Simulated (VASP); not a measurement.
# ScHO2 (Cmc2_1) in VASP: single point with r2SCAN

Aim: the single point of ScHO2 with r2SCAN.

All numbers are computed with VASP 6.6.1; they aren't measurements. Logs are shortened: lines on timing, memory, paths and dates and some standing lists are left out, and cuts for length are marked.

## 1. The cell of the first run

It takes space group Cmc2_1 (No. 36, orthorhombic). The conventional cell has a = 3.257 Å, b = 12.907 Å, c = 4.036 Å, α = 90.00°, β = 90.00°, γ = 90.00°. Within 2.8 Å of Sc (site symmetry m) lie 6 O at 2.08 to 2.16 Å and 2 H at 2.73 Å. Within 1.3 Å of H (site symmetry m) lie 1 O at 0.99 Å. O (site symmetry m) has 4 Sc at 2.08 to 2.16 Å and 5 O at 2.75 to 2.79 Å within 2.8 Å. Within 1.3 Å of O (site symmetry m) lie 1 H at 0.99 Å.

## 2. Single point, r2SCAN

POSCAR reads:

```
ScHO2
1.0
    1.6285685100     -6.4535705700      0.0000000000
    1.6285685100      6.4535705700      0.0000000000
    0.0000000000      0.0000000000      4.0363447400
Sc H O
2 2 4
Direct
    0.3243570000      0.6756430000      0.7497224700
    0.6756430000      0.3243570000      0.2497224700
    0.9839218900      0.0160781100      0.5669689100
    0.0160781100      0.9839218900      0.0669689100
    0.7148986800      0.2851013200      0.7491209800
    0.2851013200      0.7148986800      0.2491209800
    0.9307333100      0.0692666900      0.7447886500
    0.0692666900      0.9307333100      0.2447886500
```

INCAR.step1 reads:

```
SYSTEM = ScHO2
  PREC = Accurate
  ENCUT = 520
  ISMEAR = 0
  SIGMA = 0.01
  LREAL = .FALSE.
  LASPH = .TRUE.
  NELM = 100
  NBANDS = 34
  ISYM = 0
  GGA = PE
  ALGO = Normal
  EDIFF = 1E-4
  LWAVE = .TRUE.
  LCHARG = .FALSE.
  LUSENCCL = .FALSE.
```

INCAR.step2 reads:

```
SYSTEM = ScHO2
  PREC = Accurate
  ENCUT = 520
  EDIFF = 1E-7
  ISMEAR = 0
  SIGMA = 0.01
  LREAL = .FALSE.
  LASPH = .TRUE.
  NELM = 100
  ALGO = Normal
  ISIF = 2
  LWAVE = .FALSE.
  LCHARG = .FALSE.
  METAGGA = R2SCAN
  LMIXTAU = .TRUE.
  NBANDS = 34
  ISYM = 0
  ISTART = 1
  LUSENCCL = .FALSE.
```

KPOINTS reads:

```
Automatic mesh
0
G
  4 4 4
  0 0 0
```

Potentials or basis: VASP PAW PBE potentials, release 64 (Sc_sv, H, O).

Started as:

```console
> cat potpaw_PBE.64/Sc_sv/POTCAR potpaw_PBE.64/H/POTCAR potpaw_PBE.64/O/POTCAR > POTCAR
> cp INCAR.step1 INCAR
> mpirun -np 1 vasp_std > vasp.out
> cp INCAR.step2 INCAR
> mpirun -np 1 vasp_std > vasp.out
```

OUTCAR:

```text
SYSTEM = ScHO2
   PREC = Accurate
   ENCUT = 520
   EDIFF = 1E-7
   ISMEAR = 0
   LREAL = .FALSE.
   LASPH = .TRUE.
   NELM = 100
   ISIF = 2
   METAGGA = R2SCAN
   ISYM = 0
   ISTART = 1

 ion  position               nearest neighbor table
   1  0.324  0.676  0.750-   6 2.08   6 2.08   7 2.13   7 2.13   5 2.16   5 2.16   2 3.23   2 3.23
                             2 3.23   2 3.23
   2  0.676  0.324  0.250-   5 2.08   5 2.08   8 2.13   8 2.13   6 2.16   6 2.16   1 3.23   1 3.23
                             1 3.23   1 3.23
   3  0.984  0.016  0.567-   7 0.99
   4  0.016  0.984  0.067-   8 0.99
   5  0.715  0.285  0.749-   2 2.08   2 2.08   1 2.16   1 2.16
   6  0.285  0.715  0.249-   1 2.08   1 2.08   2 2.16   2 2.16
   7  0.931  0.069  0.745-   3 0.99   1 2.13   1 2.13
   8  0.069  0.931  0.245-   4 0.99   2 2.13   2 2.13

IMPORTANT INFORMATION: All symmetrisations will be switched off!
NOSYMM: (Re-)initialisation of all symmetry stuff for point group C_1.

----------------------------------------------------------------------------------------

                                     Primitive cell

  volume of cell :      84.8446

  direct lattice vectors                    reciprocal lattice vectors
     1.628568510 -6.453570570  0.000000000     0.307018094 -0.077476491  0.000000000
     1.628568510  6.453570570  0.000000000     0.307018094  0.077476491 -0.000000000
     0.000000000  0.000000000  4.036344740    -0.000000000  0.000000000  0.247748908

  length of vectors
     6.655885252  6.655885252  4.036344740     0.316642885  0.316642885  0.247748908

  position of ions in fractional coordinates (direct lattice)
     0.324357000  0.675643000  0.749722470
     0.675643000  0.324357000  0.249722470
     0.983921890  0.016078110  0.566968910
     0.016078110  0.983921890  0.066968910
     0.714898680  0.285101320  0.749120980
     0.285101320  0.714898680  0.249120980
     0.930733310  0.069266690  0.744788650
     0.069266690  0.930733310  0.244788650

  ion indices of the primitive-cell ions
   primitive index   ion index
                 1           1
                 2           2
                 3           3
                 4           4
                 5           5
                 6           6
                 7           7
                 8           8

----------------------------------------------------------------------------------------

 KPOINTS: Automatic mesh

Automatic generation of k-mesh.
 Grid dimensions read from file:
 generate k-points for:    4    4    4

 Generating k-lattice:

  Cartesian coordinates                     Fractional coordinates (reciprocal lattice)
     0.076754524 -0.019369123  0.000000000     0.250000000  0.000000000  0.000000000
     0.076754524  0.019369123 -0.000000000     0.000000000  0.250000000  0.000000000
    -0.000000000  0.000000000  0.061937227     0.000000000  0.000000000  0.250000000

  Length of vectors
     0.079160721  0.079160721  0.061937227

  Shift w.r.t. Gamma in fractional coordinates (k-lattice)
     0.000000000  0.000000000  0.000000000

 Subroutine IBZKPT returns following result:
 ===========================================

 Found     36 irreducible k-points:

 Following reciprocal coordinates:
            Coordinates               Weight
  0.000000  0.000000  0.000000      1.000000
  0.250000  0.000000  0.000000      2.000000
  0.000000  0.250000  0.000000      2.000000
  0.500000  0.000000  0.000000      1.000000
  0.000000  0.500000  0.000000      1.000000
  0.250000  0.250000  0.000000      2.000000
[... 16 lines left out ...]
 -0.250000  0.500000 -0.250000      2.000000
 -0.250000  0.250000  0.250000      2.000000
 [... further k-points ...]
   k-points           NKPTS =     36   k-points in BZ     NKDIM =     36   number of bands    NBANDS=     34
   number of dos      NEDOS =    301   number of ions     NIONS =      8
   total plane-waves  NPLWV =  75000
   dimension x,y,z NGX =    50 NGY =   50 NGZ =   30
   dimension x,y,z NGXF=   100 NGYF=  100 NGZF=   60
   ions per type =               2   2   4
   NGX,Y,Z   is equivalent  to a cutoff of  12.49, 12.49, 12.36 a.u.
   NGXF,Y,Z  is equivalent  to a cutoff of  24.98, 24.98, 24.71 a.u.
 SYSTEM =  ScHO2
   PREC   = accura    normal or accurate (medium, high low for compatibility)
   ISTART =      1    job   : 0-new  1-cont  2-samecut
   ICHARG =      0    charge: 1-file 2-atom 10-const
   ISPIN  =      1    spin polarized calculation?
   LNONCOLLINEAR =      F non collinear calculations
   LSORBIT =      F    spin-orbit coupling
   LASPH  =      T    aspherical Exc in radial PAW
   ENCUT  =  520.0 eV  38.22 Ry    6.18 a.u.  12.38 12.38  7.50*2*pi/ulx,y,z
   NELM   =    100;   NELMIN=  2; NELMDL=  0     # of ELM steps
   EDIFF  = 0.1E-06   stopping-criterion for ELM
   LREAL  =      F    real-space projection
   EDIFFG = 0.1E-05   stopping-criterion for IOM
   NSW    =      0    number of steps for IOM
   IBRION =     -1    ionic relax: 0-MD 1-quasi-New 2-CG
   NFREE  =      0    steps in history (QN), initial steepest desc. (CG)
   ISIF   =      2    stress and relaxation
   ISYM   =      0    0-nonsym 1-usesym 2-fastsym
   POTIM  = 0.5000    time-step for ionic-motion
   TEBEG  =    0.0;   TEEND  =   0.0 temperature during run
   PSTRESS=    0.0 pullay stress
   NELECT =      48.0000    total number of electrons
   NUPDOWN=      -1.0000    fix difference up-down
   EMIN   =  10.00;   EMAX   =-10.00  energy-range for DOS
   EFERMI =   0.00;   METHOD = LEGACY
   ISMEAR =     0;   SIGMA  =   0.01  broadening in eV -4-tet -1-fermi 0-gaus
   EFERMI_NEDOS =   21; number of points for ismear=-14 and -15
   IALGO  =     38    algorithm
   IMIX   =      4    mixing-type and parameters
     AMIX     =   0.40;   BMIX     =  1.00
     AMIX_MAG =   1.60;   BMIX_MAG =  1.00
  volume/ion in A,a.u.               =      10.61        71.57
  Fermi-wavevector in a.u.,A,eV,Ry     =   1.353985  2.558660 24.943219  1.833275
  Thomas-Fermi vector in A             =   2.481194
   LORBIT       =      0    0 simple, 1 ext, 2 COOP (PROOUT), +10 PAW based schemes
   METAGGA = R2SCAN    functional components
   LHFCALC =     F    Hartree Fock is set to
   AEXX    =    0.0000 exact exchange contribution
   IVDW    =     0    specifies the selected vdW correction
   LEPSILON=     F    determine dielectric tensor
   LRPA    =     F    only Hartree local field effects (RPA)
 non-spin polarized calculation
 Gauss-broadening in eV      SIGMA  =   0.01
  energy-cutoff  :      520.00
  volume of cell :       84.84
 maximum number of plane-waves:      2302
 NGX is ok and might be reduce to    50
   NGX = 25   NGY = 25   NGZ = 15

 number of electron      48.0000006 magnetization

 Free energy of the ion-electron system (eV)
  ---------------------------------------------------
  ext. energy  EPLUGINS =         0.00000000
  ---------------------------------------------------
  free energy    TOTEN  =       -76.04085732 eV

  energy without entropy =      -76.04085732  energy(sigma->0) =      -76.04085732

 E-fermi :   0.7713     XC(G=0): -10.5495

 val. band max:        0.6288766186   @ k =   0.0000   0.0000   0.0000
 cond. band min:       5.6122187037   @ k =   0.5000   0.5000   0.0000
 fundamental gap:      4.9833420851
 Fermi energy:         0.7712923248

 k-point     1 :       0.0000    0.0000    0.0000
  band No.  band energies     occupation
      1     -48.3037      2.00000
      2     -48.2438      2.00000
      3     -26.2194      2.00000
      4     -26.0573      2.00000
      5     -25.9589      2.00000
      6     -25.8874      2.00000
[... 26 lines left out ...]
     33       8.7838      0.00000
     34       8.9783      0.00000

 k-point     2 :       0.2500    0.0000    0.0000
  band No.  band energies     occupation
      1     -48.2818      2.00000
      2     -48.2393      2.00000
      3     -26.1586      2.00000
      4     -26.1204      2.00000
      5     -26.0167      2.00000
      6     -25.9678      2.00000
[... 26 lines left out ...]
     33       8.4866      0.00000
     34       8.8694      0.00000

 k-point     3 :       0.0000    0.2500    0.0000
  band No.  band energies     occupation
      1     -48.2818      2.00000
      2     -48.2393      2.00000
      3     -26.1586      2.00000
      4     -26.1204      2.00000
      5     -26.0167      2.00000
      6     -25.9678      2.00000
[... 26 lines left out ...]
     33       8.4866      0.00000
     34       8.8877      0.00000

 k-point     4 :       0.5000    0.0000    0.0000
  band No.  band energies     occupation
      1     -48.2474      2.00000
      2     -48.2474      2.00000
      3     -26.2862      2.00000
      4     -26.2815      2.00000
      5     -25.9357      2.00000
      6     -25.9356      2.00000
[... 26 lines left out ...]
     33       8.6834      0.00000
     34       8.9956      0.00000

 k-point     5 :       0.0000    0.5000    0.0000
  band No.  band energies     occupation
      1     -48.2474      2.00000
      2     -48.2474      2.00000
      3     -26.2862      2.00000
      4     -26.2815      2.00000
      5     -25.9357      2.00000
      6     -25.9356      2.00000
[... 621 lines left out ...]
 k-point    22 :       0.2500    0.5000   -0.2500
  band No.  band energies     occupation
      1     -48.2741      2.00000
      2     -48.2441      2.00000
      3     -26.2111      2.00000
      4     -26.1697      2.00000
      5     -26.0719      2.00000
      6     -25.9891      2.00000
[... 26 lines left out ...]
     33       9.0105      0.00000
     34       9.4023      0.00000

 k-point    23 :      -0.2500    0.5000   -0.2500
  band No.  band energies     occupation
      1     -48.2741      2.00000
      2     -48.2441      2.00000
      3     -26.2111      2.00000
      4     -26.1697      2.00000
      5     -26.0719      2.00000
      6     -25.9891      2.00000
[... 26 lines left out ...]
     33       9.0105      0.00000
     34       9.4023      0.00000

 k-point    24 :      -0.2500    0.2500    0.2500
  band No.  band energies     occupation
      1     -48.2935      2.00000
      2     -48.2511      2.00000
      3     -26.2571      2.00000
      4     -26.1891      2.00000
      5     -25.9109      2.00000
      6     -25.8849      2.00000
[... 26 lines left out ...]
     33       9.0304      0.00000
     34       9.1283      0.00000

 [... further k-points ...]

------------------------ aborting loop because EDIFF is reached ----------------------------------------

  FORCE on cell =-STRESS in cart. coord.  units (eV):
  Direction    XX          YY          ZZ          XY          YZ          ZX
  --------------------------------------------------------------------------------------
  -------------------------------------------------------------------------------------
  Total        0.1395421      0.0981534      0.1270436     -0.0000007     -0.0000009     -0.0000018
  in kB        2.6350652      1.8534949      2.3990484     -0.0000140     -0.0000176     -0.0000341
  external PRESSURE =       2.2958695 kB  Pullay stress =       0.0000000 kB

 VOLUME and BASIS-vectors are now :
 -----------------------------------------------------------------------------
  energy-cutoff  :      520.00
  volume of cell :       84.84
      direct lattice vectors                 reciprocal lattice vectors
     1.628568510 -6.453570570  0.000000000     0.307018094 -0.077476491  0.000000000
     1.628568510  6.453570570  0.000000000     0.307018094  0.077476491 -0.000000000
     0.000000000  0.000000000  4.036344740    -0.000000000  0.000000000  0.247748908

 POSITION                                       TOTAL-FORCE (eV/Angst)
 -----------------------------------------------------------------------------------
      1.62857      2.26705      3.02614         0.000010      0.007000     -0.000679
      1.62857     -2.26705      1.00797         0.000010     -0.006999     -0.000679
      1.62857     -6.24605      2.28848         0.000005     -0.006991     -0.000052
      1.62857      6.24605      0.27031         0.000006      0.006989     -0.000050
      1.62857     -2.77373      3.02371        -0.000014     -0.005496     -0.004746
      1.62857      2.77373      1.00554        -0.000014      0.005497     -0.004746
      1.62857     -5.55954      3.00622        -0.000001     -0.006954      0.005476
      1.62857      5.55954      0.98805        -0.000002      0.006953      0.005476
 -----------------------------------------------------------------------------------
    total drift:                                0.000001      0.000002     -0.000889

  FREE ENERGIE OF THE ION-ELECTRON SYSTEM (eV)
  ---------------------------------------------------
  free  energy   TOTEN  =       -76.0408573237 eV

  energy  without entropy=      -76.0408573237  energy(sigma->0) =      -76.04085732
```

Wall time 4.3 min (1 × NVIDIA H100 80GB with 1 thread of AMD EPYC 7R13 (Zen 3), shared host); peak memory 1.4 GiB.

What came out:

| Property | Result |
| --- | --- |
| Free energy | -76.0409 eV |
| Pressure | 0.2 GPa |
| Largest force | 0.009 eV/Å |
| Band gap on the k mesh | 4.98 eV |

Forces on the atoms (eV/Å):
```
Sc   0.000  0.007 -0.001
Sc   0.000 -0.007 -0.001
H    0.000 -0.007  0.000
H    0.000  0.007  0.000
O    0.000 -0.005 -0.005
O    0.000  0.005 -0.005
O    0.000 -0.007  0.005
O    0.000  0.007  0.005
```

Caveat: the k points lie up to 0.50 Å⁻¹ apart; the PAW data sets were made with another functional, which shifts forces and pressure a little. A k mesh can miss the band edges.
